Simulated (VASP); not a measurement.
Wanted: the native input for a VASP 6.6.1 run.

| Item | Value |
| --- | --- |
| Task | relaxation of cell and atoms |
| Functional | r2SCAN |
| Potentials or basis | VASP PAW PBE potentials, release 64 (Sc_sv, F) |
| Cutoff | 600 eV |
| k mesh | 8 × 8 × 8 |
| Occupations | gaussian, width 0.03 eV |
| Spin | no spin polarisation |
| Further INCAR settings | ALGO = Normal; EDIFF = 1e-07; IBRION = 2; EDIFFG = -0.005; NSW = 90; ISIF = 3 |

The structure of ScF3 lies in POSCAR:

```
ScF3                                    
1.0
    4.0406534462     -0.0000000000      0.0000000000
    0.0000000000      4.0406534462      0.0000000000
   -0.0000000000     -0.0000000000      4.0406534462
  Sc              F             
     1     3
Direct
     0.0000000000000000    0.0000000000000000    0.0000000000000000
     0.5000000000000000    0.0000000000000000    0.0000000000000000
     0.0000000000000000    0.5000000000000000    0.0000000000000000
     0.0000000000000000    0.0000000000000000    0.5000000000000000
```

The input as run:

INCAR

```
SYSTEM = ScF3
ALGO = Normal
EDIFF = 1E-7
EDIFFG = -0.005
ENCUT = 600
IBRION = 2
ISIF = 3
ISMEAR = 0
LASPH = .True.
LCHARG = .False.
LMIXTAU = .True.
LREAL = .False.
LWAVE = .False.
METAGGA = R2SCAN
NELM = 80
NSW = 90
PREC = Accurate
SIGMA = 0.03
```

KPOINTS

```
k-points
0
Gamma
  8 8 8
  0 0 0
```

Potentials or basis: VASP PAW PBE potentials, release 64 (Sc_sv, F).

The run is started by

```sh
$ cat potpaw_PBE.64/Sc_sv/POTCAR potpaw_PBE.64/F/POTCAR > POTCAR
$ mpirun -np 1 vasp_std > vasp.out
```

It gave:

* Relaxed volume: 16.48 Å³/atom
* Relaxed cell: a = 4.040 Å, b = 4.040 Å, c = 4.040 Å, α = 90.00°, β = 90.00°, γ = 90.00°
* Space group after relaxing (to 0.05 Å): Pm-3m (No. 221)
* Energy gained by relaxing: 0.0 meV/atom
* Ionic steps: 3
* Pressure after relaxing: 0.0 GPa
* Band gap on the k mesh: 6.98 eV, indirect (least direct gap 7.49 eV)

Caveat: the PAW data sets were made with another functional, which shifts forces and pressure a little.

Run time: 2.2 min on 1 thread of Intel(R) Xeon(R) 6975P-C (Granite Rapids), on a shared host, peak memory 0.23 GiB.
